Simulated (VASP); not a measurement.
# KCl (Pm-3m) in VASP: single point with BLYP

Aim: the single point of KCl with BLYP.

Everything below comes from runs of VASP 6.6.1. Logs are shortened: lines on timing, memory, paths and dates and some standing lists are left out, and cuts for length are marked.

## (1) The cell of the first run

The structure is cubic, space group Pm-3m (No. 221). The conventional cell has a = 3.636 Å, b = 3.636 Å, c = 3.636 Å, α = 90.00°, β = 90.00°, γ = 90.00°. Within 4.1 Å of K (site symmetry m-3m) lie 8 Cl at 3.15 Å and 6 K at 3.64 Å. Cl (site symmetry m-3m) has 8 K at 3.15 Å and 6 Cl at 3.64 Å within 4.1 Å.

## (2) Single point, BLYP

Contents of INCAR:

```
PREC = Accurate ; ENCUT = 520
EDIFF = 1E-6 ; ISMEAR = 0
SIGMA = 0.01 ; LREAL = False
LASPH = True ; NELM = 100
ALGO = Normal ; ISIF = 2
LWAVE = False ; LCHARG = False
GGA = B5 ; ALDAX = 1.0
AGGAX = 1.0 ; AGGAC = 1.0
ALDAC = 0.0 ; NBANDS = 15
```

Contents of KPOINTS:

```
Automatic mesh
0
Gamma
  6 6 6
```

Contents of POSCAR:

```
KCl
1.0
    3.6362932794      0.0000000000      0.0000000000
    0.0000000000      3.6362932794      0.0000000000
    0.0000000000      0.0000000000      3.6362932794
K Cl
1 1
Direct
    0.0000000000      0.0000000000      0.0000000000
    0.5000000000      0.5000000000      0.5000000000
```

Potentials or basis: VASP PAW PBE potentials, release 64 (K_sv, Cl).

The run is started by

```bash
> cat potpaw_PBE.64/K_sv/POTCAR potpaw_PBE.64/Cl/POTCAR > POTCAR
> mpirun -np 1 vasp_std > vasp.out
```

OUTCAR:

```text
PREC = Accurate
   ENCUT = 520
   EDIFF = 1E-6
   ISMEAR = 0
   LREAL = False
   LASPH = True
   NELM = 100
   ISIF = 2
   GGA = B5

 ion  position               nearest neighbor table
   1  0.000  0.000  0.000-   2 3.15   2 3.15   2 3.15   2 3.15   2 3.15   2 3.15   2 3.15   2 3.15

   2  0.500  0.500  0.500-   1 3.15   1 3.15   1 3.15   1 3.15   1 3.15   1 3.15   1 3.15   1 3.15

  LATTYP: Found a simple cubic cell.
 ALAT       =     3.6362932794

  Lattice vectors:

 A1 = (   3.6362932794,   0.0000000000,   0.0000000000)
 A2 = (   0.0000000000,   3.6362932794,   0.0000000000)
 A3 = (   0.0000000000,   0.0000000000,   3.6362932794)

Analysis of symmetry for initial positions (statically):
=====================================================================
 Subroutine PRICEL returns:
 Original cell was already a primitive cell.

 Routine SETGRP: Setting up the symmetry group for a
 simple cubic supercell.

 Subroutine GETGRP returns: Found 48 space group operations
 (whereof 48 operations were pure point group operations)
 out of a pool of 48 trial point group operations.

The static configuration has the point symmetry O_h .

Analysis of symmetry for dynamics (positions and initial velocities):
=====================================================================
 Subroutine PRICEL returns:
 Original cell was already a primitive cell.

 Routine SETGRP: Setting up the symmetry group for a
 simple cubic supercell.

 Subroutine GETGRP returns: Found 48 space group operations
 (whereof 48 operations were pure point group operations)
 out of a pool of 48 trial point group operations.

The dynamic configuration has the point symmetry O_h .

 Subroutine INISYM returns: Found 48 space group operations
 (whereof 48 operations are pure point group operations),
 and found     1 'primitive' translations

----------------------------------------------------------------------------------------

                                     Primitive cell

  volume of cell :      48.0814

  direct lattice vectors                    reciprocal lattice vectors
     3.636293279  0.000000000  0.000000000     0.275005321  0.000000000  0.000000000
     0.000000000  3.636293279  0.000000000     0.000000000  0.275005321  0.000000000
     0.000000000  0.000000000  3.636293279     0.000000000  0.000000000  0.275005321

  length of vectors
     3.636293279  3.636293279  3.636293279     0.275005321  0.275005321  0.275005321

  position of ions in fractional coordinates (direct lattice)
     0.000000000  0.000000000  0.000000000
     0.500000000  0.500000000  0.500000000

  ion indices of the primitive-cell ions
   primitive index   ion index
                 1           1
                 2           2

----------------------------------------------------------------------------------------

 KPOINTS: Automatic mesh

Automatic generation of k-mesh.
 Grid dimensions read from file:
 generate k-points for:    6    6    6

 Generating k-lattice:

  Cartesian coordinates                     Fractional coordinates (reciprocal lattice)
     0.045834220  0.000000000  0.000000000     0.166666667  0.000000000  0.000000000
     0.000000000  0.045834220  0.000000000     0.000000000  0.166666667  0.000000000
     0.000000000  0.000000000  0.045834220     0.000000000  0.000000000  0.166666667

  Length of vectors
     0.045834220  0.045834220  0.045834220

  Shift w.r.t. Gamma in fractional coordinates (k-lattice)
     0.000000000  0.000000000  0.000000000

 Subroutine IBZKPT returns following result:
 ===========================================

 Found     20 irreducible k-points:

 Following reciprocal coordinates:
            Coordinates               Weight
  0.000000  0.000000  0.000000      1.000000
  0.166667  0.000000  0.000000      6.000000
  0.333333  0.000000  0.000000      6.000000
  0.500000  0.000000  0.000000      3.000000
  0.166667  0.166667  0.000000     12.000000
  0.333333  0.166667  0.000000     24.000000
[... 12 lines left out ...]
  0.500000  0.500000  0.333333      6.000000
  0.500000  0.500000  0.500000      1.000000
   k-points           NKPTS =     20   k-points in BZ     NKDIM =     20   number of bands    NBANDS=     15
   number of dos      NEDOS =    301   number of ions     NIONS =      2
   total plane-waves  NPLWV =  21952
   dimension x,y,z NGX =    28 NGY =   28 NGZ =   28
   dimension x,y,z NGXF=    56 NGYF=   56 NGZF=   56
   ions per type =               1   1
   NGX,Y,Z   is equivalent  to a cutoff of  12.80, 12.80, 12.80 a.u.
   NGXF,Y,Z  is equivalent  to a cutoff of  25.60, 25.60, 25.60 a.u.
 SYSTEM =  unknown system
   PREC   = accura    normal or accurate (medium, high low for compatibility)
   ISTART =      0    job   : 0-new  1-cont  2-samecut
   ICHARG =      2    charge: 1-file 2-atom 10-const
   ISPIN  =      1    spin polarized calculation?
   LNONCOLLINEAR =      F non collinear calculations
   LSORBIT =      F    spin-orbit coupling
   LASPH  =      T    aspherical Exc in radial PAW
   ENCUT  =  520.0 eV  38.22 Ry    6.18 a.u.   6.76  6.76  6.76*2*pi/ulx,y,z
   NELM   =    100;   NELMIN=  2; NELMDL= -5     # of ELM steps
   EDIFF  = 0.1E-05   stopping-criterion for ELM
   LREAL  =      F    real-space projection
   EDIFFG = 0.1E-04   stopping-criterion for IOM
   NSW    =      0    number of steps for IOM
   IBRION =     -1    ionic relax: 0-MD 1-quasi-New 2-CG
   NFREE  =      0    steps in history (QN), initial steepest desc. (CG)
   ISIF   =      2    stress and relaxation
   ISYM   =      2    0-nonsym 1-usesym 2-fastsym
   POTIM  = 0.5000    time-step for ionic-motion
   TEBEG  =    0.0;   TEEND  =   0.0 temperature during run
   PSTRESS=    0.0 pullay stress
   NELECT =      16.0000    total number of electrons
   NUPDOWN=      -1.0000    fix difference up-down
   EMIN   =  10.00;   EMAX   =-10.00  energy-range for DOS
   EFERMI =   0.00;   METHOD = LEGACY
   ISMEAR =     0;   SIGMA  =   0.01  broadening in eV -4-tet -1-fermi 0-gaus
   EFERMI_NEDOS =   21; number of points for ismear=-14 and -15
   IALGO  =     38    algorithm
   IMIX   =      4    mixing-type and parameters
     AMIX     =   0.40;   BMIX     =  1.00
     AMIX_MAG =   1.60;   BMIX_MAG =  1.00
  volume/ion in A,a.u.               =      24.04       162.23
  Fermi-wavevector in a.u.,A,eV,Ry     =   1.134460  2.143819 17.510697  1.287000
  Thomas-Fermi vector in A             =   2.271164
   LORBIT       =      0    0 simple, 1 ext, 2 COOP (PROOUT), +10 PAW based schemes
   GGA     = B5    functional components
   LHFCALC =     F    Hartree Fock is set to
   AEXX    =    0.0000 exact exchange contribution
   IVDW    =     0    specifies the selected vdW correction
   LEPSILON=     F    determine dielectric tensor
   LRPA    =     F    only Hartree local field effects (RPA)
 non-spin polarized calculation
 Gauss-broadening in eV      SIGMA  =   0.01
  energy-cutoff  :      520.00
  volume of cell :       48.08
 maximum number of plane-waves:      1328
 NGX is ok and might be reduce to    28
   NGX = 13   NGY = 13   NGZ = 13

 number of electron      16.0000000 magnetization

 Free energy of the ion-electron system (eV)
  ---------------------------------------------------
  ext. energy  EPLUGINS =         0.00000000
  ---------------------------------------------------
  free energy    TOTEN  =        -6.08159355 eV

  energy without entropy =       -6.08159355  energy(sigma->0) =       -6.08159355

 E-fermi :   0.4217     XC(G=0):  -8.4535

 val. band max:        0.3648716646   @ k =   0.5000   0.5000   0.0000
 cond. band min:       5.9988645643   @ k =   0.0000   0.0000   0.0000
 fundamental gap:      5.6339928998
 Fermi energy:         0.4216522997

 k-point     1 :       0.0000    0.0000    0.0000
  band No.  band energies     occupation
      1     -27.4710      2.00000
      2     -12.5131      2.00000
      3     -10.8909      2.00000
      4     -10.8909      2.00000
      5     -10.8909      2.00000
      6       0.1378      2.00000
      7       0.1378      2.00000
      8       0.1378      2.00000
      9       5.9989      0.00000
     10       6.7674      0.00000
     11       6.7674      0.00000
     12      11.2962      0.00000
     13      11.2962      0.00000
     14      11.2962      0.00000
     15      14.5888      0.00000

 k-point     2 :       0.1667    0.0000    0.0000
  band No.  band energies     occupation
      1     -27.4615      2.00000
      2     -12.5787      2.00000
      3     -10.8773      2.00000
      4     -10.8773      2.00000
      5     -10.8402      2.00000
      6      -0.4684      2.00000
      7       0.1218      2.00000
      8       0.1218      2.00000
      9       6.6730      0.00000
     10       7.0210      0.00000
     11       7.4918      0.00000
     12      11.2209      0.00000
     13      11.2209      0.00000
     14      11.4509      0.00000
     15      13.5036      0.00000

 k-point     3 :       0.3333    0.0000    0.0000
  band No.  band energies     occupation
      1     -27.4423      2.00000
      2     -12.7130      2.00000
      3     -10.8498      2.00000
      4     -10.8498      2.00000
      5     -10.7237      2.00000
      6      -1.4251      2.00000
      7       0.0878      2.00000
      8       0.0878      2.00000
      9       7.7182      0.00000
     10       8.0408      0.00000
     11       8.9470      0.00000
     12      11.2165      0.00000
     13      11.2165      0.00000
     14      11.6642      0.00000
     15      11.8152      0.00000

 k-point     4 :       0.5000    0.0000    0.0000
  band No.  band energies     occupation
      1     -27.4326      2.00000
      2     -12.7811      2.00000
      3     -10.8359      2.00000
      4     -10.8359      2.00000
      5     -10.6582      2.00000
      6      -1.8318      2.00000
      7       0.0698      2.00000
      8       0.0698      2.00000
      9       8.3212      0.00000
     10       9.0258      0.00000
     11       9.5442      0.00000
     12      10.6182      0.00000
     13      11.3357      0.00000
     14      11.3357      0.00000
     15      12.0388      0.00000
[... 235 lines left out ...]
 k-point    18 :       0.5000    0.3333    0.3333
  band No.  band energies     occupation
      1     -27.3823      2.00000
      2     -12.0851      2.00000
      3     -11.1270      2.00000
      4     -11.1020      2.00000
      5     -11.0758      2.00000
      6      -1.2721      2.00000
      7      -1.0514      2.00000
      8      -0.8434      2.00000
      9       8.5665      0.00000
     10       9.2081      0.00000
     11       9.2495      0.00000
     12      10.7081      0.00000
     13      11.0770      0.00000
     14      11.1954      0.00000
     15      13.3973      0.00000

 k-point    19 :       0.5000    0.5000    0.3333
  band No.  band energies     occupation
      1     -27.3740      2.00000
      2     -11.9699      2.00000
      3     -11.1792      2.00000
      4     -11.1792      2.00000
      5     -11.0668      2.00000
      6      -1.2823      2.00000
      7      -1.2823      2.00000
      8      -0.9932      2.00000
      9       8.6981      0.00000
     10       9.5360      0.00000
     11       9.5360      0.00000
     12      10.2140      0.00000
     13      11.5636      0.00000
     14      11.5636      0.00000
     15      13.2006      0.00000

 k-point    20 :       0.5000    0.5000    0.5000
  band No.  band energies     occupation
      1     -27.3659      2.00000
      2     -11.9133      2.00000
      3     -11.1535      2.00000
      4     -11.1535      2.00000
      5     -11.1535      2.00000
      6      -1.3573      2.00000
      7      -1.3573      2.00000
      8      -1.3573      2.00000
      9       9.7949      0.00000
     10       9.7949      0.00000
     11       9.7949      0.00000
     12      10.9208      0.00000
     13      10.9208      0.00000
     14      10.9208      0.00000
     15      13.2328      0.00000

------------------------ aborting loop because EDIFF is reached ----------------------------------------

  FORCE on cell =-STRESS in cart. coord.  units (eV):
  Direction    XX          YY          ZZ          XY          YZ          ZX
  --------------------------------------------------------------------------------------
  -------------------------------------------------------------------------------------
  Total        1.7602154      1.7602154      1.7602154      0.0000000      0.0000000     -0.0000000
  in kB       58.6542775     58.6542775     58.6542775      0.0000000      0.0000000     -0.0000000
  external PRESSURE =      58.6542775 kB  Pullay stress =       0.0000000 kB

 VOLUME and BASIS-vectors are now :
 -----------------------------------------------------------------------------
  energy-cutoff  :      520.00
  volume of cell :       48.08
      direct lattice vectors                 reciprocal lattice vectors
     3.636293279  0.000000000  0.000000000     0.275005321  0.000000000  0.000000000
     0.000000000  3.636293279  0.000000000     0.000000000  0.275005321  0.000000000
     0.000000000  0.000000000  3.636293279     0.000000000  0.000000000  0.275005321

 POSITION                                       TOTAL-FORCE (eV/Angst)
 -----------------------------------------------------------------------------------
      0.00000      0.00000      0.00000         0.000000      0.000000      0.000000
      1.81815      1.81815      1.81815         0.000000      0.000000      0.000000
 -----------------------------------------------------------------------------------
    total drift:                               -0.000000      0.000000      0.000000

  FREE ENERGIE OF THE ION-ELECTRON SYSTEM (eV)
  ---------------------------------------------------
  free  energy   TOTEN  =        -6.0815935455 eV

  energy  without entropy=       -6.0815935455  energy(sigma->0) =       -6.08159355
```

It took 13 s on 1 thread of Intel Xeon Platinum 8488C (Sapphire Rapids), shared host; peak memory 0.14 GiB.

What came out:

```
Free energy            : -6.0816 eV
Pressure               : 5.9 GPa
Band gap on the k mesh : 5.63 eV (least direct gap 5.86 eV)
```

Caveat: the cell stands under pressure; the PAW data sets were made with another functional, which shifts forces and pressure a little. A k mesh can miss the band edges.
